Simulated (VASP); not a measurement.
# Sc3InC (Pm-3m) in VASP: a series of runs

The runs below take Sc3InC through single point, with PBEsol.

All numbers are computed with VASP 6.6.1; they aren't measurements. Logs are shortened: lines on timing, memory, paths and dates and some standing lists are left out, and cuts for length are marked.

**1. The cell of the first run**

Symmetry: Pm-3m, No. 221, cubic system. The conventional cell has a = 4.591 Å, b = 4.591 Å, c = 4.591 Å, α = 90.00°, β = 90.00°, γ = 90.00°. Sc (site symmetry 4/mmm) has 2 C at 2.30 Å within 3.0 Å. In (site symmetry m-3m) has 12 Sc at 3.25 Å and 8 C at 3.98 Å within 4.3 Å. C (site symmetry m-3m) has 6 Sc at 2.30 Å within 3.0 Å.

**2. Single point, PBEsol**

The input, INCAR:

```
PREC = Accurate ; ENCUT = 520
EDIFF = 1E-6 ; ISMEAR = -1
SIGMA = 0.3 ; LREAL = F
LASPH = T ; NELM = 100
ALGO = Normal ; ISIF = 2
LWAVE = F ; LCHARG = T
GGA = PS ; LELF = T
LVHAR = T ; NBANDS = 33
```

The input, KPOINTS:

```
regular mesh
0
Gamma
  5 5 5
```

The input, POSCAR:

```
Sc3InC
1.0
    4.5907156343      0.0000000000      0.0000000000
    0.0000000000      4.5907156343      0.0000000000
    0.0000000000      0.0000000000      4.5907156343
Sc In C
3 1 1
Direct
    0.5000000000      0.0000000000      0.5000000000
    0.0000000000      0.5000000000      0.5000000000
    0.5000000000      0.5000000000      0.0000000000
    0.0000000000      0.0000000000      0.0000000000
    0.5000000000      0.5000000000      0.5000000000
```

Potentials or basis: VASP PAW PBE potentials, release 64 (Sc_sv, In_d, C).

Launch:

```bash
> cat potpaw_PBE.64/Sc_sv/POTCAR potpaw_PBE.64/In_d/POTCAR potpaw_PBE.64/C/POTCAR > POTCAR
> mpirun -np 1 vasp_std > vasp.out
```

OUTCAR:

```text
PREC = Accurate
   ENCUT = 520
   EDIFF = 1E-6
   ISMEAR = -1
   LREAL = F
   LASPH = T
   NELM = 100
   ISIF = 2
   GGA = PS

 ion  position               nearest neighbor table
   1  0.500  0.000  0.500-   5 2.30   5 2.30   4 3.25   2 3.25   3 3.25   4 3.25   2 3.25   3 3.25
                             3 3.25   3 3.25   2 3.25   4 3.25   4 3.25   2 3.25
   2  0.000  0.500  0.500-   5 2.30   5 2.30   4 3.25   1 3.25   3 3.25   4 3.25   1 3.25   4 3.25
                             4 3.25   1 3.25   3 3.25   3 3.25   3 3.25   1 3.25
   3  0.500  0.500  0.000-   5 2.30   5 2.30   4 3.25   1 3.25   1 3.25   2 3.25   2 3.25   1 3.25
                             4 3.25   1 3.25   2 3.25   4 3.25   2 3.25   4 3.25
   4  0.000  0.000  0.000-   1 3.25   2 3.25   3 3.25   1 3.25   2 3.25   2 3.25   3 3.25   2 3.25
                             1 3.25   3 3.25   1 3.25   3 3.25
   5  0.500  0.500  0.500-   1 2.30   2 2.30   3 2.30   3 2.30   1 2.30   2 2.30

  LATTYP: Found a simple cubic cell.
 ALAT       =     4.5907156343

  Lattice vectors:

 A1 = (   4.5907156343,   0.0000000000,   0.0000000000)
 A2 = (   0.0000000000,   4.5907156343,   0.0000000000)
 A3 = (   0.0000000000,   0.0000000000,   4.5907156343)

Analysis of symmetry for initial positions (statically):
=====================================================================
 Subroutine PRICEL returns:
 Original cell was already a primitive cell.

 Routine SETGRP: Setting up the symmetry group for a
 simple cubic supercell.

 Subroutine GETGRP returns: Found 48 space group operations
 (whereof 48 operations were pure point group operations)
 out of a pool of 48 trial point group operations.

The static configuration has the point symmetry O_h .

Analysis of symmetry for dynamics (positions and initial velocities):
=====================================================================
 Subroutine PRICEL returns:
 Original cell was already a primitive cell.

 Routine SETGRP: Setting up the symmetry group for a
 simple cubic supercell.

 Subroutine GETGRP returns: Found 48 space group operations
 (whereof 48 operations were pure point group operations)
 out of a pool of 48 trial point group operations.

The dynamic configuration has the point symmetry O_h .

 Subroutine INISYM returns: Found 48 space group operations
 (whereof 48 operations are pure point group operations),
 and found     1 'primitive' translations
[... 84 lines left out ...]
   ENCUT  =  520.0 eV  38.22 Ry    6.18 a.u.   8.54  8.54  8.54*2*pi/ulx,y,z
   NELM   =    100;   NELMIN=  2; NELMDL= -5     # of ELM steps
   EDIFF  = 0.1E-05   stopping-criterion for ELM
   LREAL  =      F    real-space projection
   EDIFFG = 0.1E-04   stopping-criterion for IOM
   NSW    =      0    number of steps for IOM
   IBRION =     -1    ionic relax: 0-MD 1-quasi-New 2-CG
   NFREE  =      0    steps in history (QN), initial steepest desc. (CG)
   ISIF   =      2    stress and relaxation
   ISYM   =      2    0-nonsym 1-usesym 2-fastsym
   POTIM  = 0.5000    time-step for ionic-motion
   TEBEG  =    0.0;   TEEND  =   0.0 temperature during run
   PSTRESS=    0.0 pullay stress
   NELECT =      50.0000    total number of electrons
   NUPDOWN=      -1.0000    fix difference up-down
   EMIN   =  10.00;   EMAX   =-10.00  energy-range for DOS
   EFERMI =   0.00;   METHOD = LEGACY
   ISMEAR =    -1;   SIGMA  =   0.30  broadening in eV -4-tet -1-fermi 0-gaus
   EFERMI_NEDOS =   21; number of points for ismear=-14 and -15
   IALGO  =     38    algorithm
   IMIX   =      4    mixing-type and parameters
     AMIX     =   0.40;   BMIX     =  1.00
     AMIX_MAG =   1.60;   BMIX_MAG =  1.00
  volume/ion in A,a.u.               =      19.35       130.58
  Fermi-wavevector in a.u.,A,eV,Ry     =   1.313765  2.482656 23.483372  1.725979
  Thomas-Fermi vector in A             =   2.444065
   LORBIT       =      0    0 simple, 1 ext, 2 COOP (PROOUT), +10 PAW based schemes
   GGA     = PS    functional components
   LHFCALC =     F    Hartree Fock is set to
   AEXX    =    0.0000 exact exchange contribution
   IVDW    =     0    specifies the selected vdW correction
   LEPSILON=     F    determine dielectric tensor
   LRPA    =     F    only Hartree local field effects (RPA)
 non-spin polarized calculation
  energy-cutoff  :      520.00
  volume of cell :       96.75
 maximum number of plane-waves:      2621
 NGX is ok and might be reduce to    36
   NGX = 17   NGY = 17   NGZ = 17

 number of electron      49.9999996 magnetization

 Free energy of the ion-electron system (eV)
  ---------------------------------------------------
  ext. energy  EPLUGINS =         0.00000000
  ---------------------------------------------------
  free energy    TOTEN  =       -36.26818455 eV

  energy without entropy =      -35.49850336  energy(sigma->0) =      -35.88334395

 E-fermi :   5.1647     XC(G=0): -10.6712

 val. band max:        5.0406515511   @ k =   0.2000   0.0000   0.0000
 cond. band min:       5.1690710401   @ k =   0.0000   0.0000   0.0000
 fundamental gap:      0.1284194890
 Fermi energy:         5.1646637189

 k-point     1 :       0.0000    0.0000    0.0000
  band No.  band energies     occupation
      1     -43.8642      2.00000
      2     -43.7951      2.00000
      3     -43.7951      2.00000
      4     -22.7277      2.00000
      5     -22.7277      2.00000
      6     -22.7277      2.00000
[... 349 lines left out ...]
     32       8.0708      0.00012
     33       8.0708      0.00012

------------------------ aborting loop because EDIFF is reached ----------------------------------------

  FORCE on cell =-STRESS in cart. coord.  units (eV):
  Direction    XX          YY          ZZ          XY          YZ          ZX
  --------------------------------------------------------------------------------------
  -------------------------------------------------------------------------------------
  Total       -2.8207453     -2.8207453     -2.8207453     -0.0000000     -0.0000000      0.0000000
  in kB      -46.7125177    -46.7125177    -46.7125177     -0.0000000     -0.0000000      0.0000000
  external PRESSURE =     -46.7125177 kB  Pullay stress =       0.0000000 kB

 VOLUME and BASIS-vectors are now :
 -----------------------------------------------------------------------------
  energy-cutoff  :      520.00
  volume of cell :       96.75
      direct lattice vectors                 reciprocal lattice vectors
     4.590715634  0.000000000  0.000000000     0.217830961  0.000000000  0.000000000
     0.000000000  4.590715634  0.000000000     0.000000000  0.217830961  0.000000000
     0.000000000  0.000000000  4.590715634     0.000000000  0.000000000  0.217830961

 POSITION                                       TOTAL-FORCE (eV/Angst)
 -----------------------------------------------------------------------------------
      2.29536      0.00000      2.29536         0.000000      0.000000      0.000000
      0.00000      2.29536      2.29536         0.000000      0.000000      0.000000
      2.29536      2.29536      0.00000         0.000000      0.000000      0.000000
      0.00000      0.00000      0.00000         0.000000      0.000000      0.000000
      2.29536      2.29536      2.29536         0.000000      0.000000      0.000000
 -----------------------------------------------------------------------------------
    total drift:                                0.000000      0.000000      0.000000

  FREE ENERGIE OF THE ION-ELECTRON SYSTEM (eV)
  ---------------------------------------------------
  free  energy   TOTEN  =       -36.2681845478 eV

  energy  without entropy=      -35.4985033599  energy(sigma->0) =      -35.88334395
```

OSZICAR:

```text
N       E                     dE             d eps       ncg     rms          rms(c)
DAV:   1     0.867192120744E+03    0.86719E+03   -0.22622E+04   660   0.178E+03
DAV:   2     0.473224727923E+02   -0.81987E+03   -0.80746E+03   804   0.680E+02
DAV:   3    -0.394548604928E+02   -0.86777E+02   -0.84729E+02  1060   0.280E+02
DAV:   4    -0.446603667912E+02   -0.52055E+01   -0.51455E+01  1032   0.595E+01
DAV:   5    -0.448830883781E+02   -0.22272E+00   -0.22239E+00  1144   0.135E+01    0.175E+01
DAV:   6    -0.366182194723E+02    0.82649E+01   -0.48078E+01  1006   0.392E+01    0.599E+00
DAV:   7    -0.363803103655E+02    0.23791E+00   -0.22178E+00  1031   0.103E+01    0.320E+00
DAV:   8    -0.362910011166E+02    0.89309E-01   -0.68052E-01   992   0.446E+00    0.957E-01
DAV:   9    -0.362716830426E+02    0.19318E-01   -0.17926E-01  1080   0.186E+00    0.558E-01
DAV:  10    -0.362683022837E+02    0.33808E-02   -0.17948E-02   941   0.829E-01    0.214E-01
DAV:  11    -0.362681967703E+02    0.10551E-03   -0.36231E-03  1096   0.311E-01    0.732E-02
DAV:  12    -0.362681893392E+02    0.74311E-05   -0.12925E-04  1067   0.811E-02    0.215E-02
DAV:  13    -0.362681846639E+02    0.46754E-05   -0.28203E-05   872   0.361E-02    0.489E-03
DAV:  14    -0.362681845478E+02    0.11607E-06   -0.28434E-06   629   0.151E-02
   1 F= -.36268185E+02 E0= -.35883344E+02  d E =-.769681E+00
```

stdout:

```text
POSCAR found type information on POSCAR ScInC
 POSCAR found :  3 types and       5 ions
 scaLAPACK will be used
 -----------------------------------------------------------------------------
|                                                                             |
|                                                                             |
|     You enforced a specific xc type in the INCAR file but a different       |
|     I HOPE YOU KNOW WHAT YOU ARE DOING!                                     |
|                                                                             |
 -----------------------------------------------------------------------------

 LDA part: xc-table for (Slater+PW92), standard interpolation
 POSCAR, INCAR and KPOINTS ok, starting setup
 FFT: planning ... GRIDC
 FFT: planning ... GRID_SOFT
 FFT: planning ... GRID
 WAVECAR not read
 entering main loop
```

It took 65 s on 1 thread of Intel Xeon 8259CL, shared host; peak memory 0.21 GiB.

What came out:

* Free energy: -36.2682 eV
* Pressure: -4.7 GPa
* Band gap on the k mesh: zero (bands 25 and 26 overlap by 0.13 eV)

Caveat: the cell stands under tension; so wide a smearing shifts energies and pressures; the PAW data sets were made with another functional, which shifts forces and pressure a little; spin-orbit coupling is left out, which moves the levels of the heavy elements.

**3. Single point, PBEsol**

This run uses another cell than the first one, of 19.85 Å³/atom.

The input, INCAR:

```
  PREC = Accurate
  ENCUT = 520
  EDIFF = 1E-6
  ISMEAR = -1
  SIGMA = 0.3
  LREAL = F
  LASPH = T
  NELM = 60
  ALGO = Normal
  ISIF = 2
  LWAVE = F
  LCHARG = F
  GGA = PS
  NBANDS = 33
```

KPOINTS is that of step 2.

POSCAR, as its differences from that of step 2:

```diff
@@ -2,5 +2,5 @@
 1.0
-    4.5907156343      0.0000000000      0.0000000000
-    0.0000000000      4.5907156343      0.0000000000
-    0.0000000000      0.0000000000      4.5907156343
+    4.6301228462      0.0000000000      0.0000000000
+    0.0000000000      4.6301228462      0.0000000000
+    0.0000000000      0.0000000000      4.6301228462
 Sc In C
```

Potentials or basis: VASP PAW PBE potentials, release 64 (Sc_sv, In_d, C).

Launch:

```bash
> cat potpaw_PBE.64/Sc_sv/POTCAR potpaw_PBE.64/In_d/POTCAR potpaw_PBE.64/C/POTCAR > POTCAR
> mpirun -np 1 vasp_std > vasp.out
```

Run time: 70 s. Hardware: 1 thread of Intel Xeon 8259CL, shared host; peak memory 0.21 GiB.

It converged, with:

```yaml
Free_energy: -36.1803 eV
Pressure: -6.6 GPa
Band_gap_on_the_k_mesh: zero (bands 25 and 26 overlap by 0.14 eV)
```

Levels at points of the mesh, in eV from the Fermi level:
| k point | band 23 | band 24 | band 25 | band 26 | band 27 | band 28 |
| --- | --- | --- | --- | --- | --- | --- |
| (0.00, 0.00, 0.00) | -0.40 | -0.40 | 0.01 | 0.01 | 0.01 | 2.22 |

Caveat: the cell stands under tension; so wide a smearing shifts energies and pressures; the PAW data sets were made with another functional, which shifts forces and pressure a little; spin-orbit coupling is left out, which moves the levels of the heavy elements.
